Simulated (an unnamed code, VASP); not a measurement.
## Ni2SbTe: VASP beside the unnamed code

File INCAR:

```
SYSTEM = Ni2SbTe
ALGO = Normal ; EDIFF = 1E-7
ENCUT = 520 ; GGA = PE
ISIF = 2 ; ISMEAR = -1
ISPIN = 2 ; LASPH = .TRUE.
LCHARG = .FALSE. ; LMAXMIX = 4
LORBIT = 11 ; LREAL = .FALSE.
LWAVE = .FALSE. ; MAGMOM = 0 0 1 1
NBANDS = 28 ; NELM = 120
PREC = Accurate ; SIGMA = 0.05
```

File KPOINTS:

```
k-points
0
G
  8 8 5
  0 0 0
```

Contents of POSCAR:

```
Ni2SbTe
1.0
    3.9656228857      0.0000000000      0.0000000000
   -1.9828114428      3.4343301608      0.0000000000
    0.0000000000      0.0000000000      5.2034824400
Te Sb Ni
1 1 2
Direct
    0.3404190000      0.6698810000      0.0065220000
    0.6667550000      0.3360040000      0.4911060000
    0.0023020000      0.0100410000      0.2495380000
   -0.0058370000     -0.0065580000      0.7447390000
```

File input.yaml:

```yaml
crystal:
  lattice:
    - [3.9656228857, 0.0, 0.0]
    - [-1.9828114428, 3.4343301608, 0.0]
    - [0.0, 0.0, 5.20348244]
  atoms:
    - { symbol: Te, position: [0.340419, 0.669881, 0.006522] }
    - { symbol: Sb, position: [0.666755, 0.336004, 0.491106] }
    - { symbol: Ni, position: [0.002302, 0.010041, 0.249538], spin: 1.0 }
    - { symbol: Ni, position: [-0.005837, -0.006558, 0.744739], spin: 1.0 }
hamiltonian:
  xc: pbe
  pseudopotentials: { kind: paw }
magnetization:
  spin_polarized: true
kpoints:
  mp_grid: { grid: [8, 8, 5] }
scf:
  occupations: { method: fermi_dirac, width: 0.05 }
output:
  forces: true
  stress: true
  eigenvalues: true
```

Change from the starting cell: atoms moved at random, drawn with an rms of 0.05 Å.

Alike in both runs: task single point; functional PBE; k mesh 8 × 8 × 5; occupations fermi-dirac, width 0.05 eV; collinear spin, ferromagnetic start.

```csv
,VASP,unnamed code
version,VASP 6.6.1,unnamed code
potentials or method,"VASP PAW PBE potentials, release 64 (Te, Sb, Ni)",unnamed-code PAW
plane-wave cutoff (eV),520,420
valence electrons in the cell,31,67
```

The unnamed code gave:

```
gap on the k mesh at the Fermi level (eV)       : none
pressure (GPa)                                  : 3.0
largest component of the traceless stress (GPa) : 0.65
rms of the force components (eV/Å)              : 0.167
net moment per atom (μB)                        : 0.00
```

Task: Estimate VASP's values.

Result: gap on the k mesh at the Fermi level (eV): none; pressure (GPa): 2.8; largest component of the traceless stress (GPa): 0.60; rms of the force components (eV/Å): 0.167; net moment per atom (μB): 0.00.

Atom by atom the forces differ by 0.001 eV/Å (rms over components). A gap of «none» marks a metal or a gap that the smearing closes. The two sets of potentials don't hold the same shells in valence.

Caveats: the starting moments weren't kept (unnamed code). The runs have no spin-orbit coupling, so splittings on Sb, Te are missing.

Cost of the runs:

- unnamed code: 105 s of wall time on 2 threads of an Intel Xeon at 2.7 GHz, started by `dft run input.yaml --threads 2 --pin off --max-ram 5120MiB --backend cpu --events-out ev --progress --plain --runs-dir out`.

Each run was timed once on a host shared with other jobs, which can slow it. A time includes anything else that the run computed. The unnamed code was a development build. These times show the scale of the cost.
